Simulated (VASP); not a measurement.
# ScClO (P4/nmm) in VASP: single point with PBEsol

Aim: the single point of ScClO with PBEsol.

Program: VASP 6.6.1. These are calculated values, not measurements. Logs are shortened: lines on timing, memory, paths and dates and some standing lists are left out, and cuts for length are marked.

## (1) The cell of the first run

It takes space group P4/nmm (No. 129, tetragonal). The conventional cell has a = 3.571 Å, b = 3.571 Å, c = 7.956 Å, α = 90.00°, β = 90.00°, γ = 90.00°. Within 2.8 Å of Sc (site symmetry 4mm) lie 4 O at 2.08 Å. Within 3.9 Å of Cl (site symmetry 4mm) lie 5 Sc at 2.94 to 3.64 Å and 4 O at 3.13 Å and 8 Cl at 3.57 to 3.78 Å. Within 2.8 Å of O (site symmetry -4m2) lie 4 Sc at 2.08 Å and 4 O at 2.53 Å.

## (2) Single point, PBEsol

File INCAR:

```
SYSTEM = ScClO
PREC = Accurate
ENCUT = 520
EDIFF = 1E-6
ISMEAR = 0
SIGMA = 0.15
LREAL = .False.
LASPH = .True.
NELM = 60
ALGO = Normal
ISIF = 2
LWAVE = .False.
LCHARG = .False.
GGA = PS
NBANDS = 33
```

File KPOINTS:

```
Automatic mesh
0
Gamma
  6 6 4
  0 0 0
```

File POSCAR:

```
ScClO
1.0
    3.5713700000      0.0000000000      0.0000000000
    0.0000000000      3.5713700000      0.0000000000
    0.0000000000      0.0000000000      7.9561300000
Sc Cl O
2 2 2
Direct
    0.0000000000      0.5000000000      0.1345600000
    0.5000000000      0.0000000000      0.8654400000
    0.0000000000      0.5000000000      0.6766400000
    0.5000000000      0.0000000000      0.3233600000
    0.5000000000      0.5000000000      0.0000000000
    0.0000000000      0.0000000000      0.0000000000
```

Potentials or basis: VASP PAW PBE potentials, release 64 (Sc_sv, Cl, O).

The run is started by

```sh
$ cat potpaw_PBE.64/Sc_sv/POTCAR potpaw_PBE.64/Cl/POTCAR potpaw_PBE.64/O/POTCAR > POTCAR
$ mpirun -np 1 vasp_std > vasp.out
```

OUTCAR:

```text
SYSTEM = ScClO
   PREC = Accurate
   ENCUT = 520
   EDIFF = 1E-6
   ISMEAR = 0
   LREAL = .False.
   LASPH = .True.
   NELM = 60
   ISIF = 2
   GGA = PS

 ion  position               nearest neighbor table
   1  0.000  0.500  0.135-   5 2.08   6 2.08   6 2.08   5 2.08   4 2.94   4 2.94   4 2.94   4 2.94
                             2 3.31   2 3.31   2 3.31   2 3.31
   2  0.500  0.000  0.865-   5 2.08   6 2.08   5 2.08   6 2.08   3 2.94   3 2.94   3 2.94   3 2.94
                             1 3.31   1 3.31   1 3.31   1 3.31
   3  0.000  0.500  0.677-   2 2.94   2 2.94   2 2.94   2 2.94
   4  0.500  0.000  0.323-   1 2.94   1 2.94   1 2.94   1 2.94
   5  0.500  0.500  0.000-   1 2.08   2 2.08   2 2.08   1 2.08
   6  0.000  0.000  0.000-   1 2.08   2 2.08   1 2.08   2 2.08

  LATTYP: Found a simple tetragonal cell.
 ALAT       =     3.5713700000
 C/A-ratio  =     2.2277529351

  Lattice vectors:

 A1 = (   3.5713700000,   0.0000000000,   0.0000000000)
 A2 = (   0.0000000000,   3.5713700000,   0.0000000000)
 A3 = (   0.0000000000,   0.0000000000,   7.9561300000)

Analysis of symmetry for initial positions (statically):
=====================================================================
 Subroutine PRICEL returns:
 Original cell was already a primitive cell.

 Routine SETGRP: Setting up the symmetry group for a
 simple tetragonal supercell.

 Subroutine GETGRP returns: Found 16 space group operations
 (whereof  8 operations were pure point group operations)
 out of a pool of 16 trial point group operations.

The static configuration has the point symmetry D_2d.
 The point group associated with its full space group is D_4h.

Analysis of symmetry for dynamics (positions and initial velocities):
=====================================================================
 Subroutine PRICEL returns:
 Original cell was already a primitive cell.

 Routine SETGRP: Setting up the symmetry group for a
 simple tetragonal supercell.

 Subroutine GETGRP returns: Found 16 space group operations
 (whereof  8 operations were pure point group operations)
 out of a pool of 16 trial point group operations.

The dynamic configuration has the point symmetry D_2d.
 The point group associated with its full space group is D_4h.

 Subroutine INISYM returns: Found 16 space group operations
 (whereof  8 operations are pure point group operations),
 and found     1 'primitive' translations

----------------------------------------------------------------------------------------

                                     Primitive cell
[... 92 lines left out ...]
   ICHARG =      2    charge: 1-file 2-atom 10-const
   ISPIN  =      1    spin polarized calculation?
   LNONCOLLINEAR =      F non collinear calculations
   LSORBIT =      F    spin-orbit coupling
   LASPH  =      T    aspherical Exc in radial PAW
   ENCUT  =  520.0 eV  38.22 Ry    6.18 a.u.   6.64  6.64 14.79*2*pi/ulx,y,z
   NELM   =     60;   NELMIN=  2; NELMDL= -5     # of ELM steps
   EDIFF  = 0.1E-05   stopping-criterion for ELM
   LREAL  =      F    real-space projection
[... 7 lines left out ...]
   TEBEG  =    0.0;   TEEND  =   0.0 temperature during run
   PSTRESS=    0.0 pullay stress
   NELECT =      48.0000    total number of electrons
   NUPDOWN=      -1.0000    fix difference up-down
   EMIN   =  10.00;   EMAX   =-10.00  energy-range for DOS
   EFERMI =   0.00;   METHOD = LEGACY
   ISMEAR =     0;   SIGMA  =   0.15  broadening in eV -4-tet -1-fermi 0-gaus
   EFERMI_NEDOS =   21; number of points for ismear=-14 and -15
   IALGO  =     38    algorithm
   IMIX   =      4    mixing-type and parameters
     AMIX     =   0.40;   BMIX     =  1.00
     AMIX_MAG =   1.60;   BMIX_MAG =  1.00
  volume/ion in A,a.u.               =      16.91       114.13
  Fermi-wavevector in a.u.,A,eV,Ry     =   1.275552  2.410443 22.137115  1.627032
  Thomas-Fermi vector in A             =   2.408258
   LORBIT       =      0    0 simple, 1 ext, 2 COOP (PROOUT), +10 PAW based schemes
   GGA     = PS    functional components
   LHFCALC =     F    Hartree Fock is set to
   AEXX    =    0.0000 exact exchange contribution
   IVDW    =     0    specifies the selected vdW correction
   LEPSILON=     F    determine dielectric tensor
   LRPA    =     F    only Hartree local field effects (RPA)
 non-spin polarized calculation
 Gauss-broadening in eV      SIGMA  =   0.15
  energy-cutoff  :      520.00
  volume of cell :      101.48
 maximum number of plane-waves:      2755
 NGX is ok and might be reduce to    28
   NGX = 13   NGY = 13   NGZ = 29

 number of electron      48.0000010 magnetization

 Free energy of the ion-electron system (eV)
  ---------------------------------------------------
  ext. energy  EPLUGINS =         0.00000000
  ---------------------------------------------------
  free energy    TOTEN  =       -45.08429584 eV

  energy without entropy =      -45.08429584  energy(sigma->0) =      -45.08429584

 E-fermi :   2.4696     XC(G=0):  -9.9749

 val. band max:        1.7030569518   @ k =   0.0000   0.0000   0.0000
 cond. band min:       5.6015942049   @ k =   0.3333   0.3333   0.0000
 fundamental gap:      3.8985372531
 Fermi energy:         2.4695509464

 k-point     1 :       0.0000    0.0000    0.0000
  band No.  band energies     occupation
      1     -46.0421      2.00000
      2     -45.9930      2.00000
      3     -25.0424      2.00000
      4     -24.7260      2.00000
      5     -24.7260      2.00000
      6     -24.7179      2.00000
[... 853 lines left out ...]
     32       7.8071      0.00000
     33       7.8550      0.00000

 [... further k-points ...]
[... 5 lines left out ...]
  --------------------------------------------------------------------------------------
  -------------------------------------------------------------------------------------
  Total       -2.6897398     -2.6897398     -2.2337960      0.0000000      0.0000000      0.0000000
  in kB      -42.4667753    -42.4667753    -35.2681375      0.0000000      0.0000000      0.0000000
  external PRESSURE =     -40.0672293 kB  Pullay stress =       0.0000000 kB

 VOLUME and BASIS-vectors are now :
 -----------------------------------------------------------------------------
  energy-cutoff  :      520.00
  volume of cell :      101.48
      direct lattice vectors                 reciprocal lattice vectors
     3.571370000  0.000000000  0.000000000     0.280004592  0.000000000  0.000000000
     0.000000000  3.571370000  0.000000000     0.000000000  0.280004592  0.000000000
     0.000000000  0.000000000  7.956130000     0.000000000  0.000000000  0.125689248

 POSITION                                       TOTAL-FORCE (eV/Angst)
 -----------------------------------------------------------------------------------
      0.00000      1.78568      1.07058         0.000000     -0.000000     -0.412471
      1.78568      0.00000      6.88555         0.000000     -0.000000      0.412471
      0.00000      1.78568      5.38344         0.000000      0.000000      0.240982
      1.78568      0.00000      2.57269         0.000000     -0.000000     -0.240982
      1.78568      1.78568      0.00000        -0.000000     -0.000000      0.000000
      0.00000      0.00000      0.00000         0.000000      0.000000      0.000000
 -----------------------------------------------------------------------------------
    total drift:                                0.000000      0.000000      0.000000

  FREE ENERGIE OF THE ION-ELECTRON SYSTEM (eV)
  ---------------------------------------------------
  free  energy   TOTEN  =       -45.0842958362 eV

  energy  without entropy=      -45.0842958362  energy(sigma->0) =      -45.08429584
```

stdout:

```text
POSCAR found type information on POSCAR ScClO
 POSCAR found :  3 types and       6 ions
 scaLAPACK will be used
 -----------------------------------------------------------------------------
|                                                                             |
|                                                                             |
|     You enforced a specific xc type in the INCAR file but a different       |
|     I HOPE YOU KNOW WHAT YOU ARE DOING!                                     |
|                                                                             |
 -----------------------------------------------------------------------------

 LDA part: xc-table for (Slater+PW92), standard interpolation
 POSCAR, INCAR and KPOINTS ok, starting setup
 FFT: planning ... GRIDC
 FFT: planning ... GRID_SOFT
 FFT: planning ... GRID
 WAVECAR not read
 entering main loop
```

Wall time 65 s (1 thread of Intel Xeon Platinum 8488C (Sapphire Rapids), shared host); peak memory 0.24 GiB.

What came out:

```
Free energy            : -45.0843 eV
Pressure               : -4.0 GPa
Largest force          : 0.412 eV/Å
Band gap on the k mesh : 3.90 eV (least direct gap 4.00 eV)
```

Forces on the atoms (eV/Å):
```
Sc   0.000  0.000 -0.412
Sc   0.000  0.000  0.412
Cl   0.000  0.000  0.241
Cl   0.000  0.000 -0.241
O    0.000  0.000  0.000
O    0.000  0.000  0.000
```

Levels at points of the mesh, in eV from the valence-band top:
```csv
k point,band 22,band 23,band 24,band 25,band 26,band 27
"(0.00, 0.00, 0.00)",-0.10,-0.10,0.00,4.00,4.22,4.25
"(0.50, 0.00, 0.00)",-0.99,-0.54,-0.54,4.35,4.35,4.55
"(0.50, 0.50, 0.00)",-0.85,-0.62,-0.62,4.16,4.16,4.97
"(0.00, 0.00, 0.50)",-0.67,-0.21,-0.21,4.00,4.11,4.38
"(0.50, 0.00, 0.50)",-0.70,-0.53,-0.53,4.43,4.43,4.52
"(0.50, 0.50, 0.50)",-0.81,-0.62,-0.62,4.29,4.29,4.95
```

Caveat: the cell stands under tension; the PAW data sets were made with another functional, which shifts forces and pressure a little. A k mesh can miss the band edges.
